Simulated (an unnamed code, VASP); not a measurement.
# Cross-check of ErAs between VASP and the unnamed code, part 2 of 2

Wanted: the spread between two codes on one cell, functional and k mesh. The cell is taken from a series of runs on this material, whose earlier steps may have relaxed, scaled, displaced or heated it; both programs get it as it stands.

VASP 6.6.1 and the unnamed code.

So far: The structure; the unnamed code: relaxation of cell and atoms, PBEsol, DFT+U.

In doubt: a part-filled 4f shell, where there is one, can sit in one of many states (step 2), so energies may not be the lowest and differences between runs may mislead.

### Step 3. VASP: relaxation of cell and atoms, PBEsol, DFT+U

Level of this step: PBEsol, DFT+U (Er f 6 eV), spin-polarised from a ferromagnetic start; plane waves and PAW (Er, As) (VASP).

The same cell, functional, mesh and smearing now go to VASP, with its own data sets.

Lines of VASP's logs that name or quote its potential files are left out.

The input, INCAR:

```
SYSTEM = ErAs
PREC = Accurate
ENCUT = 600
EDIFF = 1E-07
NELM = 200
ISMEAR = 0
SIGMA = 0.1
LREAL = .FALSE.
ALGO = Normal
GGA = PS
NBANDS = 22
ISPIN = 2
MAGMOM = 2.73 0.03
LDAU = .TRUE.
LDAUTYPE = 2
LDAUL = 3 -1
LDAUU = 6 0
LDAUJ = 0 0
LDAUPRINT = 1
LASPH = .TRUE.
LMAXMIX = 6
AMIX = 0.2
BMIX = 1E-04
AMIX_MAG = 0.8
BMIX_MAG = 1E-04
LORBIT = 11
LWAVE = .FALSE.
LCHARG = .FALSE.
ISIF = 3
IBRION = 2
NSW = 80
EDIFFG = -0.005
GGA_COMPAT = .FALSE.
NELMIN = 4
KPAR = 2
```

The input, POSCAR:

```
ErAs
1.0
    0.0000000000      2.8742700000      2.8742700000
    2.8742700000      0.0000000000      2.8742700000
    2.8742700000      2.8742700000      0.0000000000
Er As
1 1
Direct
    0.5000000000      0.5000000000      0.5000000000
    0.0000000000      0.0000000000      0.0000000000
```

The input, KPOINTS:

```
Automatic mesh
0
Gamma
10 10 10
0 0 0
```

PAW data sets: Er and As (PBE family, release 64).

Launch:

```sh
> mpirun -np 2 vasp_std
```

Numbers of over 12 decimals in the logs are rounded to 6 here.

What it wrote:

```text
[banner, memory and clock lines left out]
running    2 mpi-ranks, on    1 nodes
 distrk:  each k-point on    1 cores,    2 groups
 distr:  one band on    1 cores,    1 groups

 POSCAR found type information on POSCAR ErAs
 POSCAR found :  2 types and       2 ions
|                                                                             |
|               ----> ADVICE to this user running VASP <----                  |
|                                                                             |
|     You enforced a specific xc type in the INCAR file but a different       |
|     [... a line on the potential file left out ...]
|     I HOPE YOU KNOW WHAT YOU ARE DOING!                                     |
|                                                                             |

 LDA part: xc-table for (Slater+PW92), standard interpolation
 POSCAR, INCAR and KPOINTS ok, starting setup
 FFT: planning ... GRIDC
 FFT: planning ... GRID_SOFT
 FFT: planning ... GRID
 WAVECAR not read
 entering main loop
       N       E                     dE             d eps       ncg     rms          rms(c)
DAV:   1     0.186852219986E+03    0.18685E+03   -0.10652E+04  6188   0.752E+03
DAV:   2     0.272364966673E+02   -0.15962E+03   -0.14878E+03  6168   0.729E+02
DAV:   3    -0.223706294579E+01   -0.29474E+02   -0.28202E+02  5766   0.153E+02
DAV:   4    -0.690130139891E+01   -0.46642E+01   -0.46018E+01  8016   0.533E+01
DAV:   5    -0.741748312037E+01   -0.51618E+00   -0.50733E+00  5892   0.170E+01    0.352E+01
DAV:   6    -0.799262060448E+01   -0.57514E+00   -0.27511E+00  7338   0.869E+01    0.265E+01
DAV:   7    -0.850726838306E+01   -0.51465E+00   -0.89700E+00  5818   0.625E+01    0.263E+01
DAV:   8    -0.101650510278E+02   -0.16578E+01   -0.20287E+00  7072   0.608E+01    0.196E+01
DAV:   9    -0.100894112803E+02    0.75640E-01   -0.41420E+00  5820   0.111E+02    0.137E+01
DAV:  10    -0.100204877056E+02    0.68924E-01   -0.80235E-01  7880   0.922E+00    0.138E+01
DAV:  11    -0.100352218251E+02   -0.14734E-01   -0.66651E-02  6514   0.188E+00    0.100E+01
DAV:  12    -0.103487917239E+02   -0.31357E+00   -0.42768E-02  7160   0.385E+00    0.756E+00
DAV:  13    -0.105530462747E+02   -0.20425E+00   -0.82194E-02  6422   0.895E+00    0.200E+00
DAV:  14    -0.105968501217E+02   -0.43804E-01   -0.53042E-02  8132   0.434E+00    0.391E+00
[...]
DAV:  24    -0.106035601189E+02   -0.32435E-05   -0.60558E-06  7516   0.202E-02    0.550E-02
DAV:  25    -0.106035654843E+02   -0.53654E-05   -0.20115E-05  5792   0.131E-01    0.807E-02
DAV:  26    -0.106035722615E+02   -0.67772E-05   -0.33950E-06  7222   0.353E-02    0.385E-02
DAV:  27    -0.106035736120E+02   -0.13505E-05   -0.12042E-06  6570   0.328E-02    0.445E-02
DAV:  28    -0.106035736432E+02   -0.31112E-07   -0.29824E-06  6820   0.432E-02    0.338E-02
DAV:  29    -0.106035738270E+02   -0.18381E-06   -0.55414E-07  5462   0.706E-03    0.159E-02
DAV:  30    -0.106035737264E+02    0.10060E-06   -0.48934E-08  3298   0.435E-03    0.161E-02
DAV:  31    -0.106035737464E+02   -0.20051E-07   -0.23546E-07  3232   0.131E-02
   1 F= -.10603574E+02 E0= -.10572368E+02  d E =-.106036E+02  mag=     2.8915
 curvature:   0.00 expect dE= 0.000E+00 dE for cont linesearch  0.000E+00
 trial: gam= 0.00000 g(F)=  0.233E-59 g(S)=  0.240E-02 ort = 0.000E+00 (trialstep = 0.100E+01)
 search vector abs. value=  0.240E-02
 bond charge predicted
       N       E                     dE             d eps       ncg     rms          rms(c)
DAV:   1    -0.109137467561E+02   -0.31017E+00   -0.20856E+00  6524   0.282E+01    0.122E+01
DAV:   2    -0.106926098705E+02    0.22114E+00   -0.36471E+00  5248   0.599E+01    0.112E+01
DAV:   3    -0.106182058869E+02    0.74404E-01   -0.91756E-01  5454   0.221E+01    0.240E+00
DAV:   4    -0.106136299512E+02    0.45759E-02   -0.46538E-02  7762   0.333E+00    0.172E+00
DAV:   5    -0.106077693706E+02    0.58606E-02   -0.73892E-03  7814   0.668E-01    0.946E-01
DAV:   6    -0.106041157960E+02    0.36536E-02   -0.52681E-03  8038   0.124E+00    0.660E-01
DAV:   7    -0.106035295992E+02    0.58620E-03   -0.53458E-03  8034   0.814E-01    0.115E+00
DAV:   8    -0.106034724767E+02    0.57123E-04   -0.38324E-04  6134   0.168E-01    0.132E+00
DAV:   9    -0.106042119510E+02   -0.73947E-03   -0.23626E-03  8010   0.422E-01    0.120E+00
DAV:  10    -0.106044126860E+02   -0.20073E-03   -0.93032E-04  7860   0.556E-01    0.355E-01
DAV:  11    -0.106043243195E+02    0.88366E-04   -0.12528E-04  6890   0.143E-01    0.354E-01
DAV:  12    -0.106042624076E+02    0.61912E-04   -0.17845E-04  7876   0.184E-01    0.143E-01
DAV:  13    -0.106042700674E+02   -0.76598E-05   -0.31496E-05  7972   0.561E-02    0.882E-02
DAV:  14    -0.106042647423E+02    0.53252E-05   -0.17342E-05  7768   0.754E-02    0.494E-02
DAV:  15    -0.106042650928E+02   -0.35050E-06   -0.73571E-06  8132   0.428E-02    0.358E-02
DAV:  16    -0.106042643300E+02    0.76276E-06   -0.14432E-06  7304   0.140E-02    0.171E-02
DAV:  17    -0.106042642535E+02    0.76468E-07   -0.60840E-08  3310   0.501E-03
   2 F= -.10604264E+02 E0= -.10573164E+02  d E =-.690507E-03  mag=     2.8981
 trial-energy change:   -0.000691  1 .order   -0.000731   -0.002398    0.000936
 step:   0.7041(harm=  0.7194)  dis= 0.00000  next Energy=   -10.604404 (dE=-0.830E-03)
 bond charge predicted
       N       E                     dE             d eps       ncg     rms          rms(c)
DAV:   1    -0.106416310337E+02   -0.37367E-01   -0.21718E-01  6440   0.842E+00    0.524E+00
DAV:   2    -0.106402662405E+02    0.13648E-02   -0.94625E-01  5396   0.219E+01    0.542E+00
DAV:   3    -0.106105424753E+02    0.29724E-01   -0.11698E-01  5420   0.117E+01    0.136E+00
DAV:   4    -0.106053024679E+02    0.52400E-02   -0.25969E-02  6754   0.407E+00    0.297E-01
DAV:   5    -0.106048300310E+02    0.47244E-03   -0.62730E-03  7122   0.161E+00    0.458E-01
DAV:   6    -0.106044394176E+02    0.39061E-03   -0.21541E-03  8212   0.716E-01    0.354E-01
DAV:   7    -0.106044491398E+02   -0.97222E-05   -0.89105E-05  6612   0.853E-02    0.349E-01
DAV:   8    -0.106044447823E+02    0.43574E-05   -0.11412E-05  8056   0.371E-02    0.412E-01
DAV:   9    -0.106044115979E+02    0.33184E-04   -0.28323E-04  7788   0.356E-01    0.381E-01
DAV:  10    -0.106044141863E+02   -0.25884E-05   -0.18733E-04  8158   0.866E-02    0.261E-01
DAV:  11    -0.106044247975E+02   -0.10611E-04   -0.14355E-04  7906   0.144E-01    0.207E-01
DAV:  12    -0.106044268887E+02   -0.20912E-05   -0.18310E-05  5328   0.181E-02    0.212E-01
DAV:  13    -0.106044283958E+02   -0.15071E-05   -0.29329E-06  7958   0.123E-02    0.214E-01
DAV:  14    -0.106044309394E+02   -0.25437E-05   -0.52365E-06  6194   0.636E-02    0.230E-01
DAV:  15    -0.106044281754E+02    0.27641E-05   -0.16321E-05  7852   0.443E-02    0.231E-01
DAV:  16    -0.106044333929E+02   -0.52176E-05   -0.37978E-05  6574   0.672E-02    0.246E-01
DAV:  17    -0.106044325457E+02    0.84723E-06   -0.96624E-06  7498   0.621E-02    0.240E-01
DAV:  18    -0.106044355241E+02   -0.29784E-05   -0.14747E-06  6398   0.137E-02    0.198E-01
DAV:  19    -0.106044338332E+02    0.16909E-05   -0.13361E-06  6062   0.136E-02    0.148E-01
DAV:  20    -0.106044309695E+02    0.28637E-05   -0.40872E-06  6472   0.235E-02    0.674E-02
DAV:  21    -0.106044307501E+02    0.21944E-06   -0.17772E-06  7686   0.183E-02    0.199E-02
DAV:  22    -0.106044306891E+02    0.60962E-07   -0.11649E-07  3104   0.714E-03
   3 F= -.10604431E+02 E0= -.10573297E+02  d E =-.856943E-03  mag=     2.8962
 curvature:  -0.36 expect dE=-0.214E-05 dE for cont linesearch -0.214E-05
 trial: gam= 0.00000 g(F)=  0.698E-59 g(S)=  0.597E-05 ort =-0.120E-03 (trialstep = 0.941E+00)
 search vector abs. value=  0.597E-05
 reached required accuracy - stopping structural energy minimisation
```

Parts of OUTCAR (step 3):

```text
ion  position               nearest neighbor table
   1  0.500  0.500  0.500-   2 2.87   2 2.87   2 2.87   2 2.87   2 2.87   2 2.87
   2  0.000  0.000  0.000-   1 2.87   1 2.87   1 2.87   1 2.87   1 2.87   1 2.87

  LATTYP: Found a face centered cubic cell.
 ALAT       =     5.7485400000

 Subroutine GETGRP returns: Found 48 space group operations
 (whereof 48 operations were pure point group operations)

The static configuration has the point symmetry O_h .

 Found     47 irreducible k-points:

   k-points           NKPTS =     47   k-points in BZ     NKDIM =     47   number of bands    NBANDS=     22

   dimension x,y,z NGX =    32 NGY =   32 NGZ =   32
   dimension x,y,z NGXF=    64 NGYF=   64 NGZF=   64

   ENCUT  =  600.0 eV  44.10 Ry    6.64 a.u.   8.12  8.12  8.12*2*pi/ulx,y,z

   NELECT =      27.0000    total number of electrons

 k-points in reciprocal lattice and weights: Automatic mesh
   0.00000000  0.00000000  0.00000000       0.001
   0.10000000  0.00000000  0.00000000       0.008
   0.20000000  0.00000000  0.00000000       0.008
   0.30000000  0.00000000  0.00000000       0.008
   0.40000000  0.00000000  0.00000000       0.008
   0.50000000  0.00000000  0.00000000       0.004
   0.10000000  0.10000000  0.00000000       0.006
   0.20000000  0.10000000  0.00000000       0.024
   0.30000000  0.10000000  0.00000000       0.024
[...]
-0.30000000  0.40000000  0.20000000       0.024
  -0.30000000  0.50000000  0.20000000       0.012

atom =   1  type =  1  l = 3

 onsite density matrix

spin component  1

  0.9937  0.0000  0.0006 -0.0000 -0.0000  0.0000  0.0000
  0.0000  0.9938  0.0000  0.0000  0.0000  0.0000 -0.0000
  0.0006  0.0000  0.9935 -0.0000  0.0000 -0.0000  0.0000
 -0.0000  0.0000 -0.0000  0.9942  0.0000 -0.0000 -0.0000
 -0.0000  0.0000  0.0000  0.0000  0.9935  0.0000 -0.0006
  0.0000  0.0000 -0.0000 -0.0000  0.0000  0.9930  0.0000
  0.0000 -0.0000  0.0000 -0.0000 -0.0006  0.0000  0.9937

spin component  2

  0.6284  0.0000 -0.2805 -0.0000 -0.0000  0.0000  0.0000
  0.0000  0.0004 -0.0000 -0.0000 -0.0000  0.0000 -0.0000
 -0.2805 -0.0000  0.7733 -0.0000  0.0000 -0.0000  0.0000
 -0.0000 -0.0000 -0.0000  0.4112  0.0000 -0.0000  0.0000
 -0.0000 -0.0000  0.0000  0.0000  0.7733  0.0000  0.2805
  0.0000  0.0000 -0.0000 -0.0000  0.0000  0.9906  0.0000
  0.0000 -0.0000  0.0000  0.0000  0.2805  0.0000  0.6284

 occupancies and eigenvectors

  o =  0.0004  v =  0.0000  0.0000  0.0000  0.0000  0.0000  0.0000  0.0000 -0.0000  1.0000 -0.0000  0.0000 -0.0000  0.0000 -0.0000      0.0000  0.0000  0.0000  0.0000  0.0000  0.0000  0.0000  0.0000  0.0000  0.0000  0.0000  0.0000  0.0000  0.0000
  o =  0.4112  v =  0.0000  0.0000  0.0000  0.0000  0.0000  0.0000  0.0000 -0.0000  0.0000 -0.0000  1.0000 -0.0058  0.0000  0.0074      0.0000  0.0000  0.0000  0.0000  0.0000  0.0000  0.0000  0.0000  0.0000  0.0000  0.0000  0.0000  0.0000  0.0000
  o =  0.4112  v =  0.0000  0.0000  0.0000  0.0000  0.0000  0.0000  0.0000  0.7906  0.0000  0.6124  0.0001  0.0005  0.0000 -0.0006      0.0000  0.0000  0.0000  0.0000  0.0000  0.0000  0.0000  0.0000  0.0000  0.0000  0.0000  0.0000  0.0000  0.0000
[...]
o =  0.9906  v =  0.0000  0.0000  0.0000  0.0000  0.0000  0.0000  0.0000  0.0000 -0.0000  0.0000 -0.0000 -0.7905  0.0155 -0.6123      0.0000  0.0000  0.0000  0.0000  0.0000  0.0000  0.0000  0.0000  0.0000  0.0000  0.0000  0.0000  0.0000  0.0000
  o =  0.9906  v =  0.0000  0.0000  0.0000  0.0000  0.0000  0.0000  0.0000 -0.0000 -0.0000 -0.0000 -0.0000  0.0123  0.9999  0.0095      0.0000  0.0000  0.0000  0.0000  0.0000  0.0000  0.0000  0.0000  0.0000  0.0000  0.0000  0.0000  0.0000  0.0000
  o =  0.9930  v = -0.0098  0.0000  0.0127 -0.0000 -0.7904  0.0135 -0.6122  0.0000  0.0000  0.0000  0.0000  0.0000  0.0000  0.0000      0.0000  0.0000  0.0000  0.0000  0.0000  0.0000  0.0000  0.0000  0.0000  0.0000  0.0000  0.0000  0.0000  0.0000
  o =  0.9930  v =  0.6123 -0.0000 -0.7905 -0.0000 -0.0127  0.0001 -0.0098  0.0000  0.0000  0.0000  0.0000  0.0000  0.0000  0.0000      0.0000  0.0000  0.0000  0.0000  0.0000  0.0000  0.0000  0.0000  0.0000  0.0000  0.0000  0.0000  0.0000  0.0000
  o =  0.9930  v =  0.0001 -0.0000 -0.0001 -0.0000  0.0107  0.9999  0.0083  0.0000  0.0000  0.0000  0.0000  0.0000  0.0000  0.0000      0.0000  0.0000  0.0000  0.0000  0.0000  0.0000  0.0000  0.0000  0.0000  0.0000  0.0000  0.0000  0.0000  0.0000
  o =  0.9938  v = -0.0000 -1.0000 -0.0000 -0.0000  0.0000 -0.0000 -0.0000  0.0000  0.0000  0.0000  0.0000  0.0000  0.0000  0.0000      0.0000  0.0000  0.0000  0.0000  0.0000  0.0000  0.0000  0.0000  0.0000  0.0000  0.0000  0.0000  0.0000  0.0000
  o =  0.9942  v =  0.0001 -0.0000  0.0000  1.0000  0.0039  0.0000 -0.0051  0.0000  0.0000  0.0000  0.0000  0.0000  0.0000  0.0000      0.0000  0.0000  0.0000  0.0000  0.0000  0.0000  0.0000  0.0000  0.0000  0.0000  0.0000  0.0000  0.0000  0.0000
  o =  0.9942  v =  0.7906 -0.0000  0.6124 -0.0001  0.0001  0.0000 -0.0001  0.0000  0.0000  0.0000  0.0000  0.0000  0.0000  0.0000      0.0000  0.0000  0.0000  0.0000  0.0000  0.0000  0.0000  0.0000  0.0000  0.0000  0.0000  0.0000  0.0000  0.0000
  o =  0.9942  v = -0.0001  0.0000 -0.0001 -0.0064  0.6124  0.0000 -0.7906  0.0000  0.0000  0.0000  0.0000  0.0000  0.0000  0.0000      0.0000  0.0000  0.0000  0.0000  0.0000  0.0000  0.0000  0.0000  0.0000  0.0000  0.0000  0.0000  0.0000  0.0000

 average (electrostatic) potential at core
       1 -37.6338       2 -49.7719

 E-fermi :   3.1922

 spin component 1
 k-point     1 :       0.0000    0.0000    0.0000
  band No.  band energies     occupation
    ...
      8      -2.9098      1.00000
      9      -2.9098      1.00000
     10      -2.2839      1.00000
     11      -2.2839      1.00000
     12      -2.2839      1.00000
     13       4.1986      0.00000
     14       4.1986      0.00000
     15       4.1986      0.00000
     16       5.2434      0.00000
     17       5.2434      0.00000
    ...

 k-point     2 :       0.1000    0.0000    0.0000
  band No.  band energies     occupation
    ...
      9      -2.9051      1.00000
     10      -2.2874      1.00000
     11      -2.2874      1.00000
     12      -2.2838      1.00000
     13       3.1500      0.72490
     14       3.6185      0.00000
     15       3.6185      0.00000
     16       5.4833      0.00000
     17       5.4833      0.00000
     18       5.5340      0.00000
    ...

 k-point     3 :       0.2000    0.0000    0.0000
  band No.  band energies     occupation
    ...
     11      -2.2962      1.00000
     12      -2.2833      1.00000
     13       1.6392      1.00000
     14       2.7858      1.00000
     15       2.7858      1.00000
     16       5.7239      0.00000
     17       5.9741      0.00000
     18       5.9741      0.00000
     19       8.3091      0.00000
     20       8.3091      0.00000
    ...

 k-point     4 :       0.3000    0.0000    0.0000
  band No.  band energies     occupation
    ...
     11      -2.3066      1.00000
     12      -2.2828      1.00000
     13       0.2826      1.00000
     14       2.1241      1.00000
     15       2.1241      1.00000
     16       6.0635      0.00000
     17       6.6969      0.00000
     18       6.6969      0.00000
     19       9.8639      0.00000
     20       9.8639      0.00000
    ...

 k-point     5 :       0.4000    0.0000    0.0000
  band No.  band energies     occupation
    ...
     11      -2.3146      1.00000
     12      -2.2824      1.00000
     13      -0.7286      1.00000
     14       1.7093      1.00000
     15       1.7093      1.00000
     16       6.6968      0.00000
     17       7.5291      0.00000
     18       7.5291      0.00000
     19       9.1077      0.00000
     20      11.0903      0.00000
    ...

 k-point     6 :       0.5000    0.0000    0.0000
  band No.  band energies     occupation
    ...
     11      -2.3176      1.00000
     12      -2.2822      1.00000
     13      -1.1338      1.00000
     14       1.5683      1.00000
     15       1.5683      1.00000
     16       7.4029      0.00000
     17       7.9964      0.00000
     18       7.9964      0.00000
     19       8.1160      0.00000
     20      11.1086      0.00000
    ...

  Total        0.0090835      0.0090835      0.0090835      0.0000000      0.0000000      0.0000000
  in kB        0.3093037      0.3093037      0.3093037      0.0000000      0.0000000      0.0000000
  external PRESSURE =       0.3093037 kB  Pullay stress =       0.0000000 kB

  energy-cutoff  :      600.00
  volume of cell :       47.05
      direct lattice vectors                 reciprocal lattice vectors
     0.000000000  2.865383603  2.865383603    -0.174496706  0.174496706  0.174496706
     2.865383603 -0.000000000  2.865383603     0.174496706 -0.174496706  0.174496706
     2.865383603  2.865383603  0.000000000     0.174496706  0.174496706 -0.174496706

 POSITION                                       TOTAL-FORCE (eV/Angst)
 -----------------------------------------------------------------------------------
      2.86538      2.86538      2.86538        -0.000000     -0.000000      0.000000
      0.00000      0.00000      0.00000         0.000000      0.000000     -0.000000
 -----------------------------------------------------------------------------------
    total drift:                               -0.000000     -0.000000      0.000000

  FREE ENERGIE OF THE ION-ELECTRON SYSTEM (eV)
  ---------------------------------------------------
  free  energy   TOTEN  =       -10.6044306891 eV

  energy  without entropy=      -10.5421633005  energy(sigma->0) =      -10.57329699

 reached required accuracy - stopping structural energy minimisation

 total charge
# of ion       s       p       d       f       tot
--------------------------------------------------
    1        2.075   5.791   0.499  11.153  19.519
    2        1.212   1.658   0.014   0.000   2.884
--------------------------------------------------
tot          3.287   7.450   0.514  11.153  22.403

 magnetization (x)
# of ion       s       p       d       f       tot
--------------------------------------------------
    1        0.002  -0.018   0.042   2.749   2.774
    2       -0.000   0.027   0.001   0.000   0.028
--------------------------------------------------
tot          0.002   0.009   0.042   2.749   2.802

[... 6 further parts left out ...]
```

The cell holds one magnetic atom, so no antiferromagnetic order fits into it. DFT+U on an f shell has many metastable occupations, and no search among them was made.

### Step 4. Differences

Known differences besides the potentials themselves: VASP starts from the moments at which the unnamed code ended; U acts on the PAW sphere in VASP and on atomic orbitals in the unnamed code, so only states and trends compare; the data sets hold 37 valence electrons in the unnamed code (on its default PAW (the set named soft_2) files) and 27 in VASP; the cutoff is 420 eV in the unnamed code and 600 eV in VASP; the unnamed code makes its cores anew for this functional, VASP keeps those of its PBE data sets; the unnamed code adds a Pulay correction to the stress that steers its cell, VASP none; site moments are counted in spheres of each program's own size. Total energies have different zeros and are not compared.

The two programs side by side:

```tsv
quantity	unnamed code	VASP	difference
volume (Å³)	47.07	47.05	+0.04 %
edge a after relaxation, in the typed setting (Å)	4.053	4.052	+0.01 %
total moment (μB)	2.82	2.90	-0.07
moment on Er1 (μB)	2.73	2.77	-0.05
```

### Step 5. Summary of results

```yaml
difference_in_total_moment_relaxation_of_cell_and_atoms_pbesol_dft_u: -0.074 μB
```

In words: The difference in total moment is -0.074 μB (relaxation of cell and atoms, PBEsol, DFT+U). The data sets hold unlike numbers of valence electrons (37 in the unnamed code and 27 in VASP), so part of the differences may come from the potentials. 2 further pairs of this series are not shown here. How closely two codes agree says nothing of how well the functional describes the real material.

[Lines on the potential files, build, host, timing and source positions are cut from VASP's logs without a mark.]

[Logs are printed without paths, hosts, clocks, repeated set-up lines and the standing remarks that a program may print on its own settings, such as how far it seeks lower states.]

[Hosts, paths, dates, database ids (printed as entryN), source tags and the programs' standing remarks are cut or masked in the printed files.]

[VASP runs that did not converge can be left out without a line of their own.]
